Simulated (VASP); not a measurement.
# RuN2 (Pnnm) in VASP: further runs, part 2 of 2

VASP 6.6.1.

## (3) Relaxation of cell and atoms, PBEsol

This run uses another cell than the first one, of 9.19 Å³/atom.

Input file INCAR:

```
PREC = Accurate ; ENCUT = 600
EDIFF = 1E-6 ; ISMEAR = -1
SIGMA = 0.02 ; LREAL = False
LASPH = True ; NELM = 60
ALGO = Normal ; ISIF = 3
LWAVE = False ; LCHARG = False
GGA = PS ; IBRION = 2
NSW = 80 ; EDIFFG = -0.01
```

Input file KPOINTS:

```
Automatic mesh
0
Gamma
  6 5 8
```

Input file POSCAR:

```
RuN2
1.0
    4.1132200000      0.0000000000      0.0000000000
    0.0000000000      4.9313000000      0.0000000000
    0.0000000000      0.0000000000      2.7170900000
Ru N
2 4
Direct
    0.0000000000      0.0000000000      0.0000000000
    0.5000000000      0.5000000000      0.5000000000
    0.3793900000      0.9088400000      0.5000000000
    0.1206100000      0.4088400000      0.0000000000
    0.6206100000      0.0911600000      0.5000000000
    0.8793900000      0.5911600000      0.0000000000
```

Potentials or basis: VASP PAW PBE potentials, release 64 (Ru_pv, N).

The run is started by

```bash
$ cat potpaw_PBE.64/Ru_pv/POTCAR potpaw_PBE.64/N/POTCAR > POTCAR
$ mpirun -np 1 vasp_std > vasp.out
```

OUTCAR:

```text
PREC = Accurate
   ENCUT = 600
   EDIFF = 1E-6
   ISMEAR = -1
   LREAL = False
   LASPH = True
   NELM = 60
   ISIF = 3
   GGA = PS
   IBRION = 2
   NSW = 80
   EDIFFG = -0.01

 ion  position               nearest neighbor table
   1  0.000  0.000  0.000-   4 2.08   6 2.08   5 2.12   3 2.12   3 2.12   5 2.12
   2  0.500  0.500  0.500-   3 2.08   5 2.08   4 2.12   6 2.12   4 2.12   6 2.12
   3  0.379  0.909  0.500-   5 1.34   2 2.08   1 2.12   1 2.12
   4  0.121  0.409  0.000-   6 1.34   1 2.08   2 2.12   2 2.12
   5  0.621  0.091  0.500-   3 1.34   2 2.08   1 2.12   1 2.12
   6  0.879  0.591  0.000-   4 1.34   1 2.08   2 2.12   2 2.12

  LATTYP: Found a simple orthorhombic cell.
 ALAT       =     2.7170900000
 B/A-ratio  =     1.5138328138
 C/A-ratio  =     1.8149196383

  Lattice vectors:

 A1 = (   0.0000000000,   0.0000000000,   2.7170900000)
 A2 = (   4.1132200000,   0.0000000000,   0.0000000000)
 A3 = (   0.0000000000,   4.9313000000,   0.0000000000)

Analysis of symmetry for initial positions (statically):
=====================================================================
 Subroutine PRICEL returns:
 Original cell was already a primitive cell.

 Routine SETGRP: Setting up the symmetry group for a
 simple orthorhombic supercell.

 Subroutine GETGRP returns: Found  8 space group operations
 (whereof  4 operations were pure point group operations)
 out of a pool of  8 trial point group operations.

The static configuration has the point symmetry C_2h.
 The point group associated with its full space group is D_2h.

Analysis of symmetry for dynamics (positions and initial velocities):
=====================================================================
 Subroutine PRICEL returns:
 Original cell was already a primitive cell.

 Routine SETGRP: Setting up the symmetry group for a
 simple orthorhombic supercell.

 Subroutine GETGRP returns: Found  8 space group operations
 (whereof  4 operations were pure point group operations)
 out of a pool of  8 trial point group operations.

The dynamic configuration has the point symmetry C_2h.
[... 133 lines left out ...]
   GGA     = PS    functional components
   LHFCALC =     F    Hartree Fock is set to
   AEXX    =    0.0000 exact exchange contribution
   IVDW    =     0    specifies the selected vdW correction
   LEPSILON=     F    determine dielectric tensor
   LRPA    =     F    only Hartree local field effects (RPA)
 conjugate gradient relaxation of ions
 non-spin polarized calculation
  energy-cutoff  :      600.00
  volume of cell :       55.11
 maximum number of plane-waves:      1874
 NGX is ok and might be reduce to    36
   NGX = 17   NGY = 19   NGZ = 11

--------------------------------------- Ionic step        1  -------------------------------------------

 number of electron      48.0000004 magnetization

 Free energy of the ion-electron system (eV)
  ---------------------------------------------------
  ext. energy  EPLUGINS =         0.00000000
  ---------------------------------------------------
  free energy    TOTEN  =       -53.60037335 eV

  energy without entropy =      -53.59702737  energy(sigma->0) =      -53.59870036

------------------------ aborting loop because EDIFF is reached ----------------------------------------

  FORCE on cell =-STRESS in cart. coord.  units (eV):
  Direction    XX          YY          ZZ          XY          YZ          ZX
  --------------------------------------------------------------------------------------
  -------------------------------------------------------------------------------------
  Total       -4.4729374     -4.9571615     -3.8747348      0.0000000      0.0000000      0.0000000
  in kB     -130.0337277   -144.1107116   -112.6432528      0.0000000      0.0000000      0.0000000
  external PRESSURE =    -128.9292307 kB  Pullay stress =       0.0000000 kB
[... 27 lines left out ...]
--------------------------------------- Ionic step        2  -------------------------------------------

 number of electron      48.0000002 magnetization

 E-fermi :  10.9333     XC(G=0): -14.0082

 val. band max:       10.9178059324   @ k =   0.3333   0.4000   0.1250
 cond. band min:      10.9669554090   @ k =   0.3333   0.4000   0.0000
 fundamental gap:      0.0491494766
 Fermi energy:        10.9333141958

 k-point     1 :       0.0000    0.0000    0.0000
  band No.  band energies     occupation
      1     -31.9019      2.00000
      2     -31.8740      2.00000
      3     -31.8235      2.00000
      4     -31.7991      2.00000
      5     -31.6556      2.00000
      6     -31.5800      2.00000
[... 1014 lines left out ...]
--------------------------------------- Ionic step        9  -------------------------------------------

 number of electron      47.9999996 magnetization

 Free energy of the ion-electron system (eV)
  ---------------------------------------------------
  ext. energy  EPLUGINS =         0.00000000
  ---------------------------------------------------
  free energy    TOTEN  =       -53.71042547 eV

  energy without entropy =      -53.70738719  energy(sigma->0) =      -53.70890633

 E-fermi :   9.8367     XC(G=0): -13.6296

 val. band max:        9.8242307355   @ k =   0.3333   0.4000   0.1250
 cond. band min:       9.9169363236   @ k =   0.1667   0.4000   0.0000
 fundamental gap:      0.0927055881
 Fermi energy:         9.8367138723

 k-point     1 :       0.0000    0.0000    0.0000
  band No.  band energies     occupation
      1     -32.8810      2.00000
      2     -32.8786      2.00000
      3     -32.8608      2.00000
      4     -32.8601      2.00000
      5     -32.6455      2.00000
      6     -32.5893      2.00000
[... 768 lines left out ...]
  FREE ENERGIE OF THE ION-ELECTRON SYSTEM (eV)
  ---------------------------------------------------
  free  energy   TOTEN  =       -53.7104254697 eV

  energy  without entropy=      -53.7073871898  energy(sigma->0) =      -53.70890633

 reached required accuracy - stopping structural energy minimisation
```

CONTCAR:

```text
RuN2
   1.00000000000000
     4.0579697117783518    0.0000000000000000    0.0000000000000000
     0.0000000000000000    4.8521546512134668    0.0000000000000000
     0.0000000000000000    0.0000000000000000    2.6778087262676937
  Ru              N
     2     4
Direct
     0.0000000000000000    0.0000000000000000    0.0000000000000000
     0.5000000000000000    0.5000000000000000    0.5000000000000000
     0.3763250224169920    0.9075108597145946    0.5000000000000000
     0.1236749775830080    0.4075108597145946    0.0000000000000000
     0.6236749775830078    0.0924891402854055    0.5000000000000000
     0.8763250224169922    0.5924891402854054    0.0000000000000000

  0.00000000E+00  0.00000000E+00  0.00000000E+00
  0.00000000E+00  0.00000000E+00  0.00000000E+00
  0.00000000E+00  0.00000000E+00  0.00000000E+00
  0.00000000E+00  0.00000000E+00  0.00000000E+00
  0.00000000E+00  0.00000000E+00  0.00000000E+00
  0.00000000E+00  0.00000000E+00  0.00000000E+00
```

It took 8.6 min on 1 thread of Intel Xeon Platinum 8488C (Sapphire Rapids), shared host; peak memory 0.24 GiB.

What came out:

| Item | Value |
| --- | --- |
| Free energy | -53.7104 eV |
| Relaxed volume | 8.79 Å³/atom |
| Relaxed cell | a = 4.058 Å, b = 4.852 Å, c = 2.678 Å, α = 90.00°, β = 90.00°, γ = 90.00° |
| Space group after relaxing (to 0.1 Å) | Pnnm (No. 58) |
| Energy gained by relaxing | 18.3 meV/atom |
| Ionic steps | 9 |
| Pressure after relaxing | 0.0 GPa |
| Largest force after relaxing | 0.006 eV/Å |
| Band gap on the k mesh | zero (bands 24 and 25 overlap by 0.80 eV) |

Forces on the atoms (eV/Å):
```
Ru   0.000  0.000  0.000
Ru   0.000  0.000  0.000
N   -0.004 -0.005  0.000
N    0.004 -0.005  0.000
N    0.004  0.005  0.000
N   -0.004  0.005  0.000
```

Stress tensor (GPa, compression positive):
```
 0.10  0.00  0.00
 0.00 -0.03  0.00
 0.00  0.00 -0.18
```

Step by step:
| step | energy change (eV) | largest force (eV/Å) | pressure (GPa) | volume (Å³) |
| --- | --- | --- | --- | --- |
| 1 | 0.0000 | 0.2898 | -12.89 | 55.11 |
| 2 | 0.1698 | 0.7560 | 27.78 | 49.42 |
| 3 | -0.1003 | 0.5008 | 0.32 | 52.86 |
| 4 | -0.1003 | 0.5048 | 0.62 | 52.81 |
| 5 | -0.0920 | 0.6152 | 0.08 | 52.50 |
| 6 | -0.1100 | 0.0040 | 0.26 | 52.68 |
| 7 | -0.1100 | 0.0095 | 0.31 | 52.69 |
| 8 | -0.1099 | 0.0022 | -0.50 | 52.79 |
| 9 | -0.1101 | 0.0061 | -0.04 | 52.73 |

Final structure:
```yaml
crystal:
  lattice:
    - [4.05797, 0.00000, 0.00000]
    - [0.00000, 4.85215, 0.00000]
    - [0.00000, 0.00000, 2.67781]
  atoms:
    - { symbol: Ru, position: [0.00000, 0.00000, 0.00000] }
    - { symbol: Ru, position: [0.50000, 0.50000, 0.50000] }
    - { symbol: N, position: [0.37633, 0.90751, 0.50000] }
    - { symbol: N, position: [0.12367, 0.40751, 0.00000] }
    - { symbol: N, position: [0.62367, 0.09249, 0.50000] }
    - { symbol: N, position: [0.87632, 0.59249, 0.00000] }
```

Levels at points of the mesh, in eV from the Fermi level:
| k point | band 21 | band 22 | band 23 | band 24 | band 25 | band 26 | band 27 | band 28 |
| --- | --- | --- | --- | --- | --- | --- | --- | --- |
| (0.00, 0.00, 0.00) | -2.31 | -1.75 | -1.08 | -0.35 | -0.12 | 0.23 | 4.58 | 5.58 |
| (0.50, 0.00, 0.00) | -0.75 | -0.75 | -0.29 | -0.29 | 2.20 | 2.20 | 2.69 | 2.69 |
| (0.00, 0.00, 0.50) | -0.75 | -0.75 | 0.57 | 0.57 | 1.86 | 1.86 | 3.56 | 3.56 |
| (0.50, 0.00, 0.50) | -2.02 | -2.02 | -0.49 | -0.49 | 2.53 | 2.53 | 4.81 | 4.81 |

Caveat: the PAW data sets were made with another functional, which shifts forces and pressure a little.

The gap in the log of VASP goes by the Fermi energy; the results here count the filled bands.